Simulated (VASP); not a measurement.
# TaTe3 (P4/mmm) in VASP: further runs

Runs on TaTe3. Level: PBEsol. Tasks: single point.

Everything below comes from runs of VASP 6.6.1. Logs are shortened: lines on timing, memory, paths and dates and some standing lists are left out, and cuts for length are marked.

## (1) The cell of the first run

It takes space group P4/mmm (No. 123, tetragonal). Conventional cell: a = 3.156 Å, b = 3.156 Å, c = 12.358 Å, α = 90.00°, β = 90.00°, γ = 90.00°. Te (site symmetry 4mm) has 1 Ta at 2.58 Å and 4 Te at 3.16 Å within 3.4 Å. Te (site symmetry 4/mmm) has 6 Te at 3.16 to 3.60 Å within 4.2 Å. Within 3.4 Å of Ta (site symmetry 4/mmm) lie 2 Te at 2.58 Å and 4 Ta at 3.16 Å.

## (2) Single point, PBEsol (Au replaced by Ta, lengths x 1.037, strained)

The input, INCAR:

```
SYSTEM = TaTe3
ALGO     = Normal         ! electronic algorithm
EDIFF    = 1E-6           ! SCF threshold, eV
ENCUT    = 520            ! plane-wave cutoff, eV
GGA      = PS             ! functional
ISIF     = 2              ! what is computed and relaxed
ISMEAR   = 0              ! smearing method
LASPH    = .True.         ! aspherical terms in the spheres
LCHARG   = .False.        ! write CHGCAR
LREAL    = .False.        ! projectors in reciprocal space
LWAVE    = .False.        ! write WAVECAR
NBANDS   = 22             ! bands
NELM     = 60             ! most SCF steps
PREC     = Accurate       ! precision mode
SIGMA    = 0.1            ! smearing width, eV
```

The input, KPOINTS:

```
k-points
0
Gamma
  6 6 2
  0 0 0
```

The input, POSCAR:

```
TaTe3
1.0
    3.1562215561      0.0000000000      0.0000000000
    0.0000000000      3.1562215561      0.0000000000
    0.0000000000      0.0000000000     12.3579314536
Te Ta
3 1
Direct
    0.0000000000      0.0000000000      0.2090524331
    0.0000000000      0.0000000000      0.5000000000
    0.0000000000      0.0000000000      0.7909475669
    0.0000000000      0.0000000000      0.0000000000
```

Potentials or basis: VASP PAW PBE potentials, release 64 (Te, Ta_pv).

The run is started by

```console
$ cat potpaw_PBE.64/Te/POTCAR potpaw_PBE.64/Ta_pv/POTCAR > POTCAR
$ mpirun -np 1 vasp_std > vasp.out
```

OUTCAR:

```text
SYSTEM = TaTe3
   EDIFF = 1E-6
   ENCUT = 520
   GGA = PS
   ISIF = 2
   ISMEAR = 0
   LASPH = .True.
   LREAL = .False.
   NELM = 60
   PREC = Accurate

 ion  position               nearest neighbor table
   1  0.000  0.000  0.209-   4 2.58   2 3.60
   2  0.000  0.000  0.500-   1 3.60   3 3.60
   3  0.000  0.000  0.791-   4 2.58   2 3.60
   4  0.000  0.000  0.000-   1 2.58   3 2.58

  LATTYP: Found a simple tetragonal cell.
 ALAT       =     3.1562215561
 C/A-ratio  =     3.9154195084

  Lattice vectors:

 A1 = (   3.1562215561,   0.0000000000,   0.0000000000)
 A2 = (   0.0000000000,   3.1562215561,   0.0000000000)
 A3 = (   0.0000000000,   0.0000000000,  12.3579314536)

Analysis of symmetry for initial positions (statically):
=====================================================================
 Subroutine PRICEL returns:
 Original cell was already a primitive cell.

 Routine SETGRP: Setting up the symmetry group for a
 simple tetragonal supercell.

 Subroutine GETGRP returns: Found 16 space group operations
 (whereof 16 operations were pure point group operations)
 out of a pool of 16 trial point group operations.

The static configuration has the point symmetry D_4h.

Analysis of symmetry for dynamics (positions and initial velocities):
=====================================================================
 Subroutine PRICEL returns:
 Original cell was already a primitive cell.

 Routine SETGRP: Setting up the symmetry group for a
 simple tetragonal supercell.

 Subroutine GETGRP returns: Found 16 space group operations
 (whereof 16 operations were pure point group operations)
 out of a pool of 16 trial point group operations.

The dynamic configuration has the point symmetry D_4h.

 Subroutine INISYM returns: Found 16 space group operations
 (whereof 16 operations are pure point group operations),
 and found     1 'primitive' translations

----------------------------------------------------------------------------------------

                                     Primitive cell

  volume of cell :     123.1064

  direct lattice vectors                    reciprocal lattice vectors
     3.156221556  0.000000000  0.000000000     0.316834538  0.000000000  0.000000000
     0.000000000  3.156221556  0.000000000     0.000000000  0.316834538  0.000000000
     0.000000000  0.000000000 12.357931454     0.000000000  0.000000000  0.080919691

  length of vectors
     3.156221556  3.156221556 12.357931454     0.316834538  0.316834538  0.080919691

  position of ions in fractional coordinates (direct lattice)
     0.000000000  0.000000000  0.209052433
     0.000000000  0.000000000  0.500000000
     0.000000000  0.000000000  0.790947567
     0.000000000  0.000000000  0.000000000

  ion indices of the primitive-cell ions
   primitive index   ion index
                 1           1
                 2           2
                 3           3
                 4           4

----------------------------------------------------------------------------------------

 KPOINTS: k-points

Automatic generation of k-mesh.
 Grid dimensions read from file:
 generate k-points for:    6    6    2

 Generating k-lattice:

  Cartesian coordinates                     Fractional coordinates (reciprocal lattice)
     0.052805756  0.000000000  0.000000000     0.166666667  0.000000000  0.000000000
     0.000000000  0.052805756  0.000000000     0.000000000  0.166666667  0.000000000
     0.000000000  0.000000000  0.040459846     0.000000000  0.000000000  0.500000000

  Length of vectors
     0.052805756  0.052805756  0.040459846

  Shift w.r.t. Gamma in fractional coordinates (k-lattice)
     0.000000000  0.000000000  0.000000000

 Subroutine IBZKPT returns following result:
 ===========================================

 Found     20 irreducible k-points:

 Following reciprocal coordinates:
            Coordinates               Weight
  0.000000  0.000000  0.000000      1.000000
  0.166667  0.000000  0.000000      4.000000
  0.333333  0.000000  0.000000      4.000000
  0.500000  0.000000  0.000000      2.000000
  0.166667  0.166667  0.000000      4.000000
  0.333333  0.166667  0.000000      8.000000
[... 12 lines left out ...]
  0.500000  0.333333  0.500000      4.000000
  0.500000  0.500000  0.500000      1.000000
   k-points           NKPTS =     20   k-points in BZ     NKDIM =     20   number of bands    NBANDS=     22
   number of dos      NEDOS =    301   number of ions     NIONS =      4
   total plane-waves  NPLWV =  55296
   dimension x,y,z NGX =    24 NGY =   24 NGZ =   96
   dimension x,y,z NGXF=    48 NGYF=   48 NGZF=  192
   ions per type =               3   1
   NGX,Y,Z   is equivalent  to a cutoff of  12.64, 12.64, 12.91 a.u.
   NGXF,Y,Z  is equivalent  to a cutoff of  25.28, 25.28, 25.83 a.u.
 SYSTEM =  TaTe3
   PREC   = accura    normal or accurate (medium, high low for compatibility)
   ISTART =      0    job   : 0-new  1-cont  2-samecut
   ICHARG =      2    charge: 1-file 2-atom 10-const
   ISPIN  =      1    spin polarized calculation?
   LNONCOLLINEAR =      F non collinear calculations
   LSORBIT =      F    spin-orbit coupling
   LASPH  =      T    aspherical Exc in radial PAW
   ENCUT  =  520.0 eV  38.22 Ry    6.18 a.u.   5.87  5.87 22.98*2*pi/ulx,y,z
   NELM   =     60;   NELMIN=  2; NELMDL= -5     # of ELM steps
   EDIFF  = 0.1E-05   stopping-criterion for ELM
   LREAL  =      F    real-space projection
   EDIFFG = 0.1E-04   stopping-criterion for IOM
   NSW    =      0    number of steps for IOM
   IBRION =     -1    ionic relax: 0-MD 1-quasi-New 2-CG
   NFREE  =      0    steps in history (QN), initial steepest desc. (CG)
   ISIF   =      2    stress and relaxation
   ISYM   =      2    0-nonsym 1-usesym 2-fastsym
   POTIM  = 0.5000    time-step for ionic-motion
   TEBEG  =    0.0;   TEEND  =   0.0 temperature during run
   PSTRESS=    0.0 pullay stress
   NELECT =      29.0000    total number of electrons
   NUPDOWN=      -1.0000    fix difference up-down
   EMIN   =  10.00;   EMAX   =-10.00  energy-range for DOS
   EFERMI =   0.00;   METHOD = LEGACY
   ISMEAR =     0;   SIGMA  =   0.10  broadening in eV -4-tet -1-fermi 0-gaus
   EFERMI_NEDOS =   21; number of points for ismear=-14 and -15
   IALGO  =     38    algorithm
   IMIX   =      4    mixing-type and parameters
     AMIX     =   0.40;   BMIX     =  1.00
     AMIX_MAG =   1.60;   BMIX_MAG =  1.00
  volume/ion in A,a.u.               =      30.78       207.69
  Fermi-wavevector in a.u.,A,eV,Ry     =   1.011069  1.910642 13.908685  1.022260
  Thomas-Fermi vector in A             =   2.144096
   LORBIT       =      0    0 simple, 1 ext, 2 COOP (PROOUT), +10 PAW based schemes
   GGA     = PS    functional components
   LHFCALC =     F    Hartree Fock is set to
   AEXX    =    0.0000 exact exchange contribution
   IVDW    =     0    specifies the selected vdW correction
   LEPSILON=     F    determine dielectric tensor
   LRPA    =     F    only Hartree local field effects (RPA)
 non-spin polarized calculation
 Gauss-broadening in eV      SIGMA  =   0.10
  energy-cutoff  :      520.00
  volume of cell :      123.11
 maximum number of plane-waves:      3352
 NGX is ok and might be reduce to    24
   NGX = 11   NGY = 11   NGZ = 45

 number of electron      28.9999999 magnetization

 Free energy of the ion-electron system (eV)
  ---------------------------------------------------
  ext. energy  EPLUGINS =         0.00000000
  ---------------------------------------------------
  free energy    TOTEN  =       -20.57505230 eV

  energy without entropy =      -20.55221861  energy(sigma->0) =      -20.56363546

 E-fermi :   5.5710     XC(G=0):  -9.6837

 val. band max:        5.5183239067   @ k =   0.5000   0.3333   0.5000
 cond. band min:       5.5719986143   @ k =   0.1667   0.1667   0.5000
 fundamental gap:      0.0536747076
 Fermi energy:         5.5710150169

 k-point     1 :       0.0000    0.0000    0.0000
  band No.  band energies     occupation
      1     -29.2738      2.00000
      2     -29.0220      2.00000
      3     -29.0220      2.00000
      4      -7.7960      2.00000
      5      -7.3919      2.00000
      6      -6.9774      2.00000
[... 14 lines left out ...]
     21       9.1538      0.00000
     22      11.9519      0.00000

 k-point     2 :       0.1667    0.0000    0.0000
  band No.  band energies     occupation
      1     -29.2659      2.00000
      2     -29.0980      2.00000
      3     -29.0158      2.00000
      4      -7.4594      2.00000
      5      -7.0548      2.00000
      6      -6.6369      2.00000
[... 14 lines left out ...]
     21       9.3528      0.00000
     22      12.4953      0.00000

 k-point     3 :       0.3333    0.0000    0.0000
  band No.  band energies     occupation
      1     -29.2500      2.00000
      2     -29.2471      2.00000
      3     -29.0035      2.00000
      4      -6.5931      2.00000
      5      -6.1716      2.00000
      6      -5.7509      2.00000
[... 14 lines left out ...]
     21       9.8540      0.00000
     22      10.5126      0.00000

 k-point     4 :       0.5000    0.0000    0.0000
  band No.  band energies     occupation
      1     -29.3202      2.00000
      2     -29.2420      2.00000
      3     -28.9973      2.00000
      4      -5.9709      2.00000
      5      -5.5130      2.00000
      6      -5.1005      2.00000
[... 14 lines left out ...]
     21       9.9744      0.00000
     22      10.1900      0.00000

 k-point     5 :       0.1667    0.1667    0.0000
  band No.  band energies     occupation
      1     -29.2580      2.00000
      2     -29.0932      2.00000
      3     -29.0894      2.00000
      4      -7.1227      2.00000
      5      -6.7173      2.00000
      6      -6.2957      2.00000
[... 317 lines left out ...]
 k-point    18 :       0.3333    0.3333    0.5000
  band No.  band energies     occupation
      1     -29.2269      2.00000
      2     -29.2258      2.00000
      3     -29.2221      2.00000
      4      -5.3279      2.00000
      5      -5.0642      2.00000
      6      -4.4262      2.00000
[... 14 lines left out ...]
     21      10.6677      0.00000
     22      10.8361      0.00000

 k-point    19 :       0.5000    0.3333    0.5000
  band No.  band energies     occupation
      1     -29.2957      2.00000
      2     -29.2192      2.00000
      3     -29.2162      2.00000
      4      -4.7035      2.00000
      5      -4.3877      2.00000
      6      -3.7477      2.00000
[... 14 lines left out ...]
     21       9.3912      0.00000
     22      10.1176      0.00000

 k-point    20 :       0.5000    0.5000    0.5000
  band No.  band energies     occupation
      1     -29.2874      2.00000
      2     -29.2874      2.00000
      3     -29.2116      2.00000
      4      -4.0707      2.00000
      5      -3.6886      2.00000
      6      -3.0421      2.00000
[... 14 lines left out ...]
     21       9.0593      0.00000
     22       9.3123      0.00000

------------------------ aborting loop because EDIFF is reached ----------------------------------------

  FORCE on cell =-STRESS in cart. coord.  units (eV):
  Direction    XX          YY          ZZ          XY          YZ          ZX
  --------------------------------------------------------------------------------------
  -------------------------------------------------------------------------------------
  Total       -4.7716222     -4.7716222      7.4601355      0.0000000     -0.0000000      0.0000000
  in kB      -62.1006126    -62.1006126     97.0904590      0.0000000     -0.0000000      0.0000000
  external PRESSURE =      -9.0369220 kB  Pullay stress =       0.0000000 kB

 VOLUME and BASIS-vectors are now :
 -----------------------------------------------------------------------------
  energy-cutoff  :      520.00
  volume of cell :      123.11
      direct lattice vectors                 reciprocal lattice vectors
     3.156221556  0.000000000  0.000000000     0.316834538  0.000000000  0.000000000
     0.000000000  3.156221556  0.000000000     0.000000000  0.316834538  0.000000000
     0.000000000  0.000000000 12.357931454     0.000000000  0.000000000  0.080919691

 POSITION                                       TOTAL-FORCE (eV/Angst)
 -----------------------------------------------------------------------------------
      0.00000      0.00000      2.58346        -0.000000     -0.000000      1.302671
      0.00000      0.00000      6.17897         0.000000      0.000000     -0.000000
      0.00000      0.00000      9.77448        -0.000000     -0.000000     -1.302671
      0.00000      0.00000      0.00000         0.000000      0.000000     -0.000000
 -----------------------------------------------------------------------------------
    total drift:                                0.000000      0.000000     -0.000000

  FREE ENERGIE OF THE ION-ELECTRON SYSTEM (eV)
  ---------------------------------------------------
  free  energy   TOTEN  =       -20.5750523028 eV

  energy  without entropy=      -20.5522186111  energy(sigma->0) =      -20.56363546
```

It took 1.7 min on 1 thread of Oxide Virtual Turin-like, shared host; peak memory 0.2 GiB.

What came out:

- Free energy: -20.5751 eV
- Pressure: -0.9 GPa
- Largest force: 1.303 eV/Å
- Band gap on the k mesh: zero (an odd number of electrons rules out a gap without spin polarisation)

Forces in eV/Å, atoms in the order of the input:
```
Te   0.000  0.000  1.303
Te   0.000  0.000  0.000
Te   0.000  0.000 -1.303
Ta   0.000  0.000  0.000
```

Stress tensor (GPa, compression positive):
```
-6.21  0.00  0.00
 0.00 -6.21  0.00
 0.00  0.00  9.71
```

Caveat: the cell differs from its parent crystal (Au replaced by Ta, lengths x 1.037, strained); the stress differs along the axes, from -6 to 10 GPa; the PAW data sets were made with another functional, which shifts forces and pressure a little; spin-orbit coupling is left out, which moves the levels of the heavy elements; this functional lacks dispersion, which binds layers or chains, so the pressure and a relaxed spacing across them are unreliable.

(Part 1 of 2 ends here.)

The gap in the log of VASP goes by the Fermi energy; the results here count the filled bands.